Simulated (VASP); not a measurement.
# La3Ga (Pm-3m) in VASP: a series of runs, part 2 of 2

VASP 6.6.1. Earlier steps stand in the parts before.

### 3 Single point, PBEsol

This run uses another cell than the first one, of 32.37 Å³/atom, 1.038 times its volume.

File INCAR:

```
SYSTEM = La3Ga
PREC = Accurate
ENCUT = 520
EDIFF = 1E-6
ISMEAR = 0
SIGMA = 0.05
LREAL = .FALSE.
LASPH = .TRUE.
NELM = 100
ALGO = Normal
ISIF = 2
LWAVE = .FALSE.
LCHARG = .FALSE.
GGA = PS
NBANDS = 31
```

File KPOINTS:

```
regular mesh
0
G
  5 5 5
  0 0 0
```

File POSCAR:

```
La3Ga
1.0
    5.0588065205      0.0000000000      0.0000000000
    0.0000000000      5.0588065205      0.0000000000
    0.0000000000      0.0000000000      5.0588065205
La Ga
3 1
Direct
    0.0000000000      0.5000000000      0.5000000000
    0.5000000000      0.5000000000      0.0000000000
    0.5000000000      0.0000000000      0.5000000000
    0.0000000000      0.0000000000      0.0000000000
```

Potentials or basis: VASP PAW PBE potentials, release 64 (La, Ga_d).

On the command line:

```
cat potpaw_PBE.64/La/POTCAR potpaw_PBE.64/Ga_d/POTCAR > POTCAR
mpirun -np 1 vasp_std > vasp.out
```

OUTCAR:

```text
SYSTEM = La3Ga
   PREC = Accurate
   ENCUT = 520
   EDIFF = 1E-6
   ISMEAR = 0
   LREAL = .FALSE.
   LASPH = .TRUE.
   NELM = 100
   ISIF = 2
   GGA = PS

 ion  position               nearest neighbor table
   1  0.000  0.500  0.500-   2 3.58   3 3.58   2 3.58   3 3.58   2 3.58   3 3.58   2 3.58   3 3.58

   2  0.500  0.500  0.000-   1 3.58   3 3.58   1 3.58   3 3.58   3 3.58   3 3.58   1 3.58   1 3.58

   3  0.500  0.000  0.500-   1 3.58   2 3.58   2 3.58   1 3.58   2 3.58   2 3.58   1 3.58   1 3.58

   4  0.000  0.000  0.000-

  LATTYP: Found a simple cubic cell.
 ALAT       =     5.0588065205

  Lattice vectors:

 A1 = (   5.0588065205,   0.0000000000,   0.0000000000)
 A2 = (   0.0000000000,   5.0588065205,   0.0000000000)
 A3 = (   0.0000000000,   0.0000000000,   5.0588065205)

Analysis of symmetry for initial positions (statically):
=====================================================================
 Subroutine PRICEL returns:
 Original cell was already a primitive cell.

 Routine SETGRP: Setting up the symmetry group for a
[... 156 lines left out ...]

  energy without entropy =      -20.26145421  energy(sigma->0) =      -20.26751930

 E-fermi :   7.3380     XC(G=0):  -9.9167

 val. band max:        7.1650173009   @ k =   0.4000   0.4000   0.2000
 cond. band min:       7.3489587573   @ k =   0.4000   0.2000   0.2000
 fundamental gap:      0.1839414565
 Fermi energy:         7.3380498257

 k-point     1 :       0.0000    0.0000    0.0000
  band No.  band energies     occupation
      1     -25.5868      2.00000
      2     -25.2602      2.00000
      3     -25.2602      2.00000
      4      -9.8097      2.00000
      5      -9.8097      2.00000
      6      -9.8097      2.00000
[... 329 lines left out ...]
     30       9.0599      0.00000
     31       9.0871      0.00000

------------------------ aborting loop because EDIFF is reached ----------------------------------------

  FORCE on cell =-STRESS in cart. coord.  units (eV):
  Direction    XX          YY          ZZ          XY          YZ          ZX
  --------------------------------------------------------------------------------------
  -------------------------------------------------------------------------------------
  Total       -3.7507958     -3.7507958     -3.7507958     -0.0000000     -0.0000000      0.0000000
  in kB      -46.4183607    -46.4183607    -46.4183607     -0.0000000     -0.0000000      0.0000000
  external PRESSURE =     -46.4183607 kB  Pullay stress =       0.0000000 kB

 VOLUME and BASIS-vectors are now :
 -----------------------------------------------------------------------------
  energy-cutoff  :      520.00
  volume of cell :      129.46
      direct lattice vectors                 reciprocal lattice vectors
     5.058806521  0.000000000  0.000000000     0.197675083  0.000000000  0.000000000
     0.000000000  5.058806521  0.000000000     0.000000000  0.197675083  0.000000000
     0.000000000  0.000000000  5.058806521     0.000000000  0.000000000  0.197675083

 POSITION                                       TOTAL-FORCE (eV/Angst)
 -----------------------------------------------------------------------------------
      0.00000      2.52940      2.52940         0.000000      0.000000      0.000000
      2.52940      2.52940      0.00000         0.000000      0.000000      0.000000
      2.52940      0.00000      2.52940         0.000000      0.000000      0.000000
      0.00000      0.00000      0.00000         0.000000      0.000000      0.000000
 -----------------------------------------------------------------------------------
    total drift:                                0.000000     -0.000000     -0.000000

  FREE ENERGIE OF THE ION-ELECTRON SYSTEM (eV)
  ---------------------------------------------------
  free  energy   TOTEN  =       -20.2735843919 eV

  energy  without entropy=      -20.2614542129  energy(sigma->0) =      -20.26751930
```

OSZICAR:

```text
N       E                     dE             d eps       ncg     rms          rms(c)
DAV:   1     0.534932981585E+03    0.53493E+03   -0.17193E+04   636   0.222E+03
DAV:   2     0.994972037599E+02   -0.43544E+03   -0.41920E+03   932   0.457E+02
DAV:   3    -0.547203660568E+01   -0.10497E+03   -0.10224E+03   924   0.238E+02
DAV:   4    -0.182954135629E+02   -0.12823E+02   -0.12203E+02  1176   0.799E+01
DAV:   5    -0.201908419592E+02   -0.18954E+01   -0.18587E+01  1208   0.309E+01    0.484E+00
DAV:   6    -0.202553390928E+02   -0.64497E-01   -0.35852E+00  1120   0.138E+01    0.228E+00
DAV:   7    -0.202680642774E+02   -0.12725E-01   -0.65393E-01  1240   0.604E+00    0.791E-01
DAV:   8    -0.202708068791E+02   -0.27426E-02   -0.11288E-01  1232   0.231E+00    0.187E-01
DAV:   9    -0.202724757088E+02   -0.16688E-02   -0.21141E-02  1240   0.110E+00    0.161E-01
DAV:  10    -0.202732913852E+02   -0.81568E-03   -0.74308E-03  1176   0.621E-01    0.504E-02
DAV:  11    -0.202733645660E+02   -0.73181E-04   -0.18473E-03  1200   0.316E-01    0.490E-02
DAV:  12    -0.202735254652E+02   -0.16090E-03   -0.11546E-03  1136   0.178E-01    0.164E-02
DAV:  13    -0.202735745824E+02   -0.49117E-04   -0.72476E-04  1088   0.142E-01    0.168E-02
DAV:  14    -0.202735822405E+02   -0.76581E-05   -0.10455E-04  1040   0.710E-02    0.376E-03
DAV:  15    -0.202735835250E+02   -0.12844E-05   -0.12635E-05   888   0.221E-02    0.363E-03
DAV:  16    -0.202735843919E+02   -0.86697E-06   -0.53035E-06   856   0.162E-02
   1 F= -.20273584E+02 E0= -.20267519E+02  d E =-.121302E-01
```

It took 2 min on 1 thread of Intel Xeon 8259CL, shared host; peak memory 0.26 GiB.

What came out:

- Free energy: -20.2736 eV
- Pressure: -4.6 GPa
- Band gap on the k mesh: none (metal or under the smearing width)

Levels at points of the mesh, in eV from the Fermi level:
```csv
k point,band 19,band 20,band 21,band 22,band 23,band 24,band 25,band 26,band 27,band 28
"(0.00, 0.00, 0.00)",-2.71,-0.99,-0.99,-0.94,-0.94,-0.94,0.69,0.69,0.69,1.44
```

Caveat: the PAW data sets were made with another functional, which shifts forces and pressure a little.

### 4 Single point, PBEsol

This run uses another cell than the first one, of 33.56 Å³/atom, 1.077 times its volume.

File INCAR:

```
  PREC = Accurate
  ENCUT = 520
  EDIFF = 1E-6
  ISMEAR = 0
  SIGMA = 0.05
  LREAL = False
  LASPH = True
  NELM = 100
  ALGO = Normal
  ISIF = 2
  LWAVE = False
  LCHARG = False
  GGA = PS
  NBANDS = 31
```

File KPOINTS:

```
regular mesh
0
Gamma
  5 5 5
```

File POSCAR:

```
La3Ga
1.0
    5.1205053636      0.0000000000      0.0000000000
    0.0000000000      5.1205053636      0.0000000000
    0.0000000000      0.0000000000      5.1205053636
La Ga
3 1
Direct
    0.0000000000      0.5000000000      0.5000000000
    0.5000000000      0.5000000000      0.0000000000
    0.5000000000      0.0000000000      0.5000000000
    0.0000000000      0.0000000000      0.0000000000
```

Potentials or basis: VASP PAW PBE potentials, release 64 (La, Ga_d).

On the command line:

```
cat potpaw_PBE.64/La/POTCAR potpaw_PBE.64/Ga_d/POTCAR > POTCAR
mpirun -np 1 vasp_std > vasp.out
```

OUTCAR:

```text
PREC = Accurate
   ENCUT = 520
   EDIFF = 1E-6
   ISMEAR = 0
   LREAL = False
   LASPH = True
   NELM = 100
   ISIF = 2
   GGA = PS

 ion  position               nearest neighbor table
   1  0.000  0.500  0.500-   2 3.62   3 3.62   2 3.62   3 3.62   2 3.62   3 3.62   2 3.62   3 3.62

   2  0.500  0.500  0.000-   1 3.62   3 3.62   1 3.62   3 3.62   3 3.62   3 3.62   1 3.62   1 3.62

   3  0.500  0.000  0.500-   1 3.62   2 3.62   2 3.62   1 3.62   2 3.62   2 3.62   1 3.62   1 3.62

   4  0.000  0.000  0.000-

  LATTYP: Found a simple cubic cell.
 ALAT       =     5.1205053636

  Lattice vectors:

 A1 = (   5.1205053636,   0.0000000000,   0.0000000000)
 A2 = (   0.0000000000,   5.1205053636,   0.0000000000)
 A3 = (   0.0000000000,   0.0000000000,   5.1205053636)

Analysis of symmetry for initial positions (statically):
=====================================================================
 Subroutine PRICEL returns:
 Original cell was already a primitive cell.

 Routine SETGRP: Setting up the symmetry group for a
 simple cubic supercell.

 Subroutine GETGRP returns: Found 48 space group operations
 (whereof 48 operations were pure point group operations)
 out of a pool of 48 trial point group operations.

The static configuration has the point symmetry O_h .

Analysis of symmetry for dynamics (positions and initial velocities):
=====================================================================
 Subroutine PRICEL returns:
 Original cell was already a primitive cell.

 Routine SETGRP: Setting up the symmetry group for a
 simple cubic supercell.

 Subroutine GETGRP returns: Found 48 space group operations
[... 106 lines left out ...]
   EFERMI =   0.00;   METHOD = LEGACY
   ISMEAR =     0;   SIGMA  =   0.05  broadening in eV -4-tet -1-fermi 0-gaus
   EFERMI_NEDOS =   21; number of points for ismear=-14 and -15
   IALGO  =     38    algorithm
   IMIX   =      4    mixing-type and parameters
     AMIX     =   0.40;   BMIX     =  1.00
     AMIX_MAG =   1.60;   BMIX_MAG =  1.00
  volume/ion in A,a.u.               =      33.56       226.50
  Fermi-wavevector in a.u.,A,eV,Ry     =   1.145551  2.164778 17.854765  1.312288
  Thomas-Fermi vector in A             =   2.282239
   LORBIT       =      0    0 simple, 1 ext, 2 COOP (PROOUT), +10 PAW based schemes
   GGA     = PS    functional components
   LHFCALC =     F    Hartree Fock is set to
   AEXX    =    0.0000 exact exchange contribution
   IVDW    =     0    specifies the selected vdW correction
   LEPSILON=     F    determine dielectric tensor
   LRPA    =     F    only Hartree local field effects (RPA)
 non-spin polarized calculation
 Gauss-broadening in eV      SIGMA  =   0.05
  energy-cutoff  :      520.00
  volume of cell :      134.26
 maximum number of plane-waves:      3695
 NGX is ok and might be reduce to    40
   NGX = 19   NGY = 19   NGZ = 19

 number of electron      46.0000007 magnetization

 Free energy of the ion-electron system (eV)
  ---------------------------------------------------
  ext. energy  EPLUGINS =         0.00000000
  ---------------------------------------------------
  free energy    TOTEN  =       -20.12150585 eV

  energy without entropy =      -20.10902526  energy(sigma->0) =      -20.11526555

 E-fermi :   7.0008     XC(G=0):  -9.7632

 val. band max:        6.8125622561   @ k =   0.4000   0.4000   0.2000
 cond. band min:       7.0140375359   @ k =   0.4000   0.2000   0.2000
 fundamental gap:      0.2014752798
 Fermi energy:         7.0008432877

 k-point     1 :       0.0000    0.0000    0.0000
  band No.  band energies     occupation
      1     -25.9722      2.00000
      2     -25.6880      2.00000
      3     -25.6880      2.00000
      4     -10.1373      2.00000
      5     -10.1373      2.00000
      6     -10.1373      2.00000
[... 329 lines left out ...]
     30       8.6727      0.00000
     31       8.6810      0.00000

------------------------ aborting loop because EDIFF is reached ----------------------------------------

  FORCE on cell =-STRESS in cart. coord.  units (eV):
  Direction    XX          YY          ZZ          XY          YZ          ZX
  --------------------------------------------------------------------------------------
  -------------------------------------------------------------------------------------
  Total       -4.6163142     -4.6163142     -4.6163142      0.0000000     -0.0000000      0.0000000
  in kB      -55.0893264    -55.0893264    -55.0893264      0.0000000     -0.0000000      0.0000000
  external PRESSURE =     -55.0893264 kB  Pullay stress =       0.0000000 kB

 VOLUME and BASIS-vectors are now :
 -----------------------------------------------------------------------------
  energy-cutoff  :      520.00
  volume of cell :      134.26
      direct lattice vectors                 reciprocal lattice vectors
     5.120505364  0.000000000  0.000000000     0.195293224  0.000000000  0.000000000
     0.000000000  5.120505364  0.000000000     0.000000000  0.195293224  0.000000000
     0.000000000  0.000000000  5.120505364     0.000000000  0.000000000  0.195293224

 POSITION                                       TOTAL-FORCE (eV/Angst)
 -----------------------------------------------------------------------------------
      0.00000      2.56025      2.56025         0.000000      0.000000      0.000000
      2.56025      2.56025      0.00000         0.000000      0.000000      0.000000
      2.56025      0.00000      2.56025         0.000000      0.000000      0.000000
      0.00000      0.00000      0.00000         0.000000      0.000000      0.000000
 -----------------------------------------------------------------------------------
    total drift:                                0.000000     -0.000000     -0.000000

  FREE ENERGIE OF THE ION-ELECTRON SYSTEM (eV)
  ---------------------------------------------------
  free  energy   TOTEN  =       -20.1215058480 eV

  energy  without entropy=      -20.1090252559  energy(sigma->0) =      -20.11526555
```

It took 2 min on 1 thread of Intel Xeon 8259CL, shared host; peak memory 0.26 GiB.

What came out:

```
Free energy            : -20.1215 eV
Pressure               : -5.5 GPa
Band gap on the k mesh : none (metal or under the smearing width)
```

Caveat: the PAW data sets were made with another functional, which shifts forces and pressure a little. The run has no spin-orbit coupling, so splittings on La are missing.

### 5 The runs side by side

| cell | gap on the mesh (eV) | pressure (GPa) |
| --- | --- | --- |
| Pm-3m, 31.17 Å³/atom | none | -3.5 |
| Pm-3m, 32.37 Å³/atom | none | -4.6 |
| Pm-3m, 33.56 Å³/atom | none | -5.5 |

Alike in all rows: task single point; level PBEsol; potentials or basis VASP PAW PBE potentials, release 64 (La, Ga_d); no spin polarisation; k mesh 5 × 5 × 5; cutoff (eV) 520; smearing gaussian 0.05 eV.

Every run on the cell as given and a fine mesh finds a metal.

Caveats: the PAW data sets were made with another functional, which shifts forces and pressure a little.

Total energies depend on the potentials used, so only differences within one code and one set of settings carry meaning.
